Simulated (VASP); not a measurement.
# Al9HC in VASP: single point with PBEsol

Aim: the single point of Al9HC with PBEsol.

Program: VASP 6.6.1. These are calculated values, not measurements. Logs are shortened: lines on timing, memory, paths and dates and some standing lists are left out, and cuts for length are marked.

### 1 The cell of the first run

The cell holds a slab with vacuum, 11 atoms: a = 2.836 Å, b = 2.836 Å, c = 38.744 Å, α = 90.00°, β = 90.00°, γ = 120.00°.

### 2 Single point, PBEsol

The input, INCAR:

```
PREC = Accurate ; ENCUT = 520
EDIFF = 1E-6 ; ISMEAR = 0
SIGMA = 0.1 ; LREAL = False
LASPH = True ; NELM = 60
ALGO = Normal ; ISIF = 2
LWAVE = False ; LCHARG = True
LDIPOL = True ; IDIPOL = 3
DIPOL = 0.5 0.5 0.511 ; GGA = PS
LELF = True ; LVHAR = True
LVACPOTAV = True ; NBANDS = 27
```

The input, KPOINTS:

```
regular mesh
0
Gamma
  12 12 1
```

The input, POSCAR:

```
Al9HC
1.0
    2.8362844918      0.0000000000      0.0000000000
   -1.4181422459      2.4562944222      0.0000000000
    0.0000000000      0.0000000000     38.7442989108
Al C H
9 1 1
Direct
    0.3333333334      0.6666666667      0.2193871160
    0.0000000000      0.0000000000      0.2795388656
    0.6666666666      0.3333333333      0.3396906151
    0.0000000000      0.0000000000      0.3998423647
    0.3338636417      0.6677272835      0.4593660430
    0.0003438799      0.0006877599      0.5192158442
    0.6666446235      0.3332892470      0.5796810866
    0.0012757359      0.0025514717      0.6387791318
    0.3347317742      0.6694635484      0.6986860936
   -0.3318539633     -0.6637079265      0.7265603223
   -0.3322712443     -0.6645424886      0.7548388128
```

Potentials or basis: VASP PAW PBE potentials, release 64 (Al, C, H).

Started as:

```
$ cat potpaw_PBE.64/Al/POTCAR potpaw_PBE.64/C/POTCAR potpaw_PBE.64/H/POTCAR > POTCAR
$ mpirun -np 1 vasp_std > vasp.out
```

OUTCAR:

```text
PREC = Accurate
   ENCUT = 520
   EDIFF = 1E-6
   ISMEAR = 0
   LREAL = False
   LASPH = True
   NELM = 60
   ISIF = 2
   GGA = PS

 ion  position               nearest neighbor table
   1  0.333  0.667  0.219-   2 2.85   2 2.85   2 2.85
   2  0.000  0.000  0.280-   3 2.85   3 2.85   3 2.85   1 2.85   1 2.85   1 2.85
   3  0.667  0.333  0.340-   2 2.85   2 2.85   2 2.85   4 2.85   4 2.85   4 2.85
   4  0.000  0.000  0.400-   5 2.83   5 2.83   5 2.83   3 2.85   3 2.85   3 2.85
   5  0.334  0.668  0.459-   4 2.83   4 2.83   4 2.83   6 2.84   6 2.84   6 2.84
   6  0.000  0.001  0.519-   5 2.84   5 2.84   5 2.84   7 2.86   7 2.86   7 2.86
   7  0.667  0.333  0.580-   8 2.81   8 2.81   8 2.82   6 2.86   6 2.86   6 2.86
   8  0.001  0.003  0.639-   7 2.81   7 2.81   7 2.82   9 2.84   9 2.84   9 2.84
   9  0.335  0.669  0.699-  10 1.96  10 1.96  10 1.96   8 2.84   8 2.84   8 2.84
  10  0.668  0.336  0.727-  11 1.10   9 1.96   9 1.96   9 1.96
  11  0.668  0.335  0.755-  10 1.10

  LATTYP: Found a hexagonal cell.
 ALAT       =     2.8362844918
 C/A-ratio  =    13.6602301436

  Lattice vectors:

 A1 = (   2.8362844918,   0.0000000000,   0.0000000000)
 A2 = (  -1.4181422459,   2.4562944222,   0.0000000000)
 A3 = (   0.0000000000,   0.0000000000,  38.7442989108)

Analysis of symmetry for initial positions (statically):
=====================================================================
 Subroutine PRICEL returns:
 Original cell was already a primitive cell.

 Routine SETGRP: Setting up the symmetry group for a
 hexagonal supercell.

 Subroutine GETGRP returns: Found  2 space group operations
 (whereof  2 operations were pure point group operations)
 out of a pool of 24 trial point group operations.

The static configuration has the point symmetry C_1h.

Analysis of symmetry for dynamics (positions and initial velocities):
=====================================================================
 Subroutine PRICEL returns:
 Original cell was already a primitive cell.

 Routine SETGRP: Setting up the symmetry group for a
 hexagonal supercell.

 Subroutine GETGRP returns: Found  2 space group operations
 (whereof  2 operations were pure point group operations)
 out of a pool of 24 trial point group operations.

The dynamic configuration has the point symmetry C_1h.

 Subroutine INISYM returns: Found  2 space group operations
 (whereof  2 operations are pure point group operations),
 and found     1 'primitive' translations

----------------------------------------------------------------------------------------

                                     Primitive cell

  volume of cell :     269.9218

  direct lattice vectors                    reciprocal lattice vectors
     2.836284492  0.000000000  0.000000000     0.352573941  0.203558660  0.000000000
    -1.418142246  2.456294422  0.000000000     0.000000000  0.407117319  0.000000000
     0.000000000  0.000000000 38.744298911     0.000000000  0.000000000  0.025810249

  length of vectors
     2.836284492  2.836284492 38.744298911     0.407117319  0.407117319  0.025810249

  position of ions in fractional coordinates (direct lattice)
     0.333333333  0.666666667  0.219387116
     0.000000000  0.000000000  0.279538866
     0.666666667  0.333333333  0.339690615
     0.000000000  0.000000000  0.399842365
     0.333863642  0.667727283  0.459366043
     0.000343880  0.000687760  0.519215844
     0.666644623  0.333289247  0.579681087
     0.001275736  0.002551472  0.638779132
     0.334731774  0.669463548  0.698686094
     0.668146037  0.336292073  0.726560322
     0.667728756  0.335457511  0.754838813

  ion indices of the primitive-cell ions
   primitive index   ion index
                 1           1
                 2           2
                 3           3
                 4           4
                 5           5
                 6           6
                 7           7
                 8           8
                 9           9
                10          10
                11          11

----------------------------------------------------------------------------------------

 KPOINTS: regular mesh

Automatic generation of k-mesh.
 Grid dimensions read from file:
 generate k-points for:   12   12    1

 Generating k-lattice:

  Cartesian coordinates                     Fractional coordinates (reciprocal lattice)
     0.029381162  0.016963222  0.000000000     0.083333333  0.000000000  0.000000000
     0.000000000  0.033926443  0.000000000     0.000000000  0.083333333  0.000000000
     0.000000000  0.000000000  0.025810249     0.000000000  0.000000000  1.000000000

  Length of vectors
     0.033926443  0.033926443  0.025810249

  Shift w.r.t. Gamma in fractional coordinates (k-lattice)
     0.000000000  0.000000000  0.000000000

 Subroutine IBZKPT returns following result:
 ===========================================

 Found     43 irreducible k-points:

 Following reciprocal coordinates:
            Coordinates               Weight
  0.000000  0.000000  0.000000      1.000000
  0.083333  0.000000  0.000000      4.000000
  0.000000  0.083333  0.000000      2.000000
  0.166667 -0.000000  0.000000      4.000000
  0.000000  0.166667  0.000000      2.000000
  0.250000  0.000000  0.000000      4.000000
[... 16 lines left out ...]
 -0.083333  0.416667  0.000000      4.000000
 -0.416667  0.333333  0.000000      4.000000
 [... further k-points ...]
   k-points           NKPTS =     43   k-points in BZ     NKDIM =     43   number of bands    NBANDS=     27
   number of dos      NEDOS =    301   number of ions     NIONS =     11
   total plane-waves  NPLWV = 165888
   dimension x,y,z NGX =    24 NGY =   24 NGZ =  288
   dimension x,y,z NGXF=    48 NGYF=   48 NGZF=  576
   ions per type =               9   1   1
   NGX,Y,Z   is equivalent  to a cutoff of  14.07, 14.07, 12.36 a.u.
   NGXF,Y,Z  is equivalent  to a cutoff of  28.13, 28.13, 24.72 a.u.
 SYSTEM =  unknown system
   PREC   = accura    normal or accurate (medium, high low for compatibility)
   ISTART =      0    job   : 0-new  1-cont  2-samecut
   ICHARG =      2    charge: 1-file 2-atom 10-const
   ISPIN  =      1    spin polarized calculation?
   LNONCOLLINEAR =      F non collinear calculations
   LSORBIT =      F    spin-orbit coupling
   LASPH  =      T    aspherical Exc in radial PAW
   ENCUT  =  520.0 eV  38.22 Ry    6.18 a.u.   5.27  5.27 72.04*2*pi/ulx,y,z
   NELM   =     60;   NELMIN=  2; NELMDL= -5     # of ELM steps
   EDIFF  = 0.1E-05   stopping-criterion for ELM
   LREAL  =      F    real-space projection
   EDIFFG = 0.1E-04   stopping-criterion for IOM
   NSW    =      0    number of steps for IOM
   IBRION =     -1    ionic relax: 0-MD 1-quasi-New 2-CG
   NFREE  =      0    steps in history (QN), initial steepest desc. (CG)
   ISIF   =      2    stress and relaxation
   ISYM   =      2    0-nonsym 1-usesym 2-fastsym
   POTIM  = 0.5000    time-step for ionic-motion
   TEBEG  =    0.0;   TEEND  =   0.0 temperature during run
   PSTRESS=    0.0 pullay stress
   NELECT =      32.0000    total number of electrons
   NUPDOWN=      -1.0000    fix difference up-down
   EMIN   =  10.00;   EMAX   =-10.00  energy-range for DOS
   EFERMI =   0.00;   METHOD = LEGACY
   ISMEAR =     0;   SIGMA  =   0.10  broadening in eV -4-tet -1-fermi 0-gaus
   EFERMI_NEDOS =   21; number of points for ismear=-14 and -15
   IALGO  =     38    algorithm
   IMIX   =      4    mixing-type and parameters
     AMIX     =   0.40;   BMIX     =  1.00
     AMIX_MAG =   1.60;   BMIX_MAG =  1.00
  volume/ion in A,a.u.               =      24.54       165.59
  Fermi-wavevector in a.u.,A,eV,Ry     =   0.804227  1.519769  8.799997  0.646782
  Thomas-Fermi vector in A             =   1.912244
   LORBIT       =      0    0 simple, 1 ext, 2 COOP (PROOUT), +10 PAW based schemes
   GGA     = PS    functional components
   LHFCALC =     F    Hartree Fock is set to
   AEXX    =    0.0000 exact exchange contribution
   IVDW    =     0    specifies the selected vdW correction
   LEPSILON=     F    determine dielectric tensor
   LRPA    =     F    only Hartree local field effects (RPA)
 non-spin polarized calculation
 Gauss-broadening in eV      SIGMA  =   0.10
  energy-cutoff  :      520.00
  volume of cell :      269.92
 maximum number of plane-waves:      7321
 NGX is ok and might be reduce to    24
   NGX = 11   NGY = 11   NGZ =145

 dipolmoment           0.000000      0.000000      0.001330 electrons x Angstroem

 number of electron      31.9999999 magnetization

 dipolmoment           0.000000      0.000000     -0.021235 electrons x Angstroem

 Free energy of the ion-electron system (eV)
  ---------------------------------------------------
  ext. energy  EPLUGINS =         0.00000000
  ---------------------------------------------------
  free energy    TOTEN  =       -47.28644741 eV

  energy without entropy =      -47.25721522  energy(sigma->0) =      -47.27183132

 E-fermi :   2.9230     XC(G=0):  -6.3854

 val. band max:        2.9212219273   @ k =   0.3333   0.2500   0.0000
 cond. band min:       2.9231570795   @ k =  -0.4167   0.2500   0.0000
 fundamental gap:      0.0019351522
 Fermi energy:         2.9230106105

 k-point     1 :       0.0000    0.0000    0.0000
  band No.  band energies     occupation
      1     -10.9475      2.00000
      2      -8.2526      2.00000
      3      -7.9813      2.00000
      4      -7.5815      2.00000
      5      -6.9916      2.00000
      6      -6.2935      2.00000
[... 19 lines left out ...]
     26      11.5172      0.00000
     27      11.8965      0.00000
[... 661 lines left out ...]
 k-point    24 :      -0.4167    0.3333    0.0000
  band No.  band energies     occupation
      1      -8.6088      2.00000
      2      -4.7360      2.00000
      3      -4.5073      2.00000
      4      -4.1718      2.00000
      5      -3.7230      2.00000
      6      -3.1884      2.00000
[... 19 lines left out ...]
     26       7.2287      0.00000
     27       7.4868      0.00000

 [... further k-points ...]

------------------------ aborting loop because EDIFF is reached ----------------------------------------

  FORCE on cell =-STRESS in cart. coord.  units (eV):
  Direction    XX          YY          ZZ          XY          YZ          ZX
  --------------------------------------------------------------------------------------
  -------------------------------------------------------------------------------------
  Total        3.3886866      3.3757772      0.0468776      0.0000000     -0.0073120      0.0000000
  in kB       20.1142557     20.0376291      0.2782520      0.0000000     -0.0434021      0.0000000
  external PRESSURE =      13.4767123 kB  Pullay stress =       0.0000000 kB

 VOLUME and BASIS-vectors are now :
 -----------------------------------------------------------------------------
  energy-cutoff  :      520.00
  volume of cell :      269.92
      direct lattice vectors                 reciprocal lattice vectors
     2.836284492  0.000000000  0.000000000     0.352573941  0.203558660  0.000000000
    -1.418142246  2.456294422  0.000000000     0.000000000  0.407117319  0.000000000
     0.000000000  0.000000000 38.744298911     0.000000000  0.000000000  0.025810249

 POSITION                                       TOTAL-FORCE (eV/Angst)
 -----------------------------------------------------------------------------------
      0.00000      1.63753      8.50000        -0.000000     -0.000003     -0.021841
      0.00000      0.00000     10.83054        -0.000000     -0.000061      0.065392
      1.41814      0.81876     13.16107        -0.000000      0.000231     -0.041233
      0.00000      0.00000     15.49161        -0.000000      0.001212     -0.004753
     -0.00000      1.64013     17.79782         0.000000     -0.002338      0.000712
     -0.00000      0.00169     20.11665        -0.000000     -0.000607      0.003249
      1.41814      0.81866     22.45934        -0.000000      0.005180     -0.009123
      0.00000      0.00627     24.74905        -0.000000     -0.003117     -0.000613
      0.00000      1.64440     27.07010         0.000000      0.001326     -0.028186
      1.41814      0.82603     28.15007        -0.000000     -0.003603      0.002991
      1.41814      0.82398     29.24570        -0.000000      0.001780      0.033404
 -----------------------------------------------------------------------------------
    total drift:                                0.000000      0.000033     -0.000328

  FREE ENERGIE OF THE ION-ELECTRON SYSTEM (eV)
  ---------------------------------------------------
  free  energy   TOTEN  =       -47.2864474141 eV

  energy  without entropy=      -47.2572152171  energy(sigma->0) =      -47.27183132

 vacuum level on the upper side and lower side of the slab         6.475         7.025
```

Wall time 21 min (1 thread of AMD EPYC 7R43 (Zen 3), shared host); peak memory 0.54 GiB.

What came out:

* Free energy: -47.2864 eV
* Largest force: 0.065 eV/Å
* Band gap on the k mesh: zero (bands 16 and 17 overlap by 3.01 eV)

Forces on the atoms (eV/Å):
```
Al   0.000  0.000 -0.022
Al   0.000  0.000  0.065
Al   0.000  0.000 -0.041
Al   0.000  0.001 -0.005
Al   0.000 -0.002  0.001
Al   0.000 -0.001  0.003
Al   0.000  0.005 -0.009
Al   0.000 -0.003 -0.001
Al   0.000  0.001 -0.028
C    0.000 -0.004  0.003
H    0.000  0.002  0.033
```

Caveat: the PAW data sets were made with another functional, which shifts forces and pressure a little.
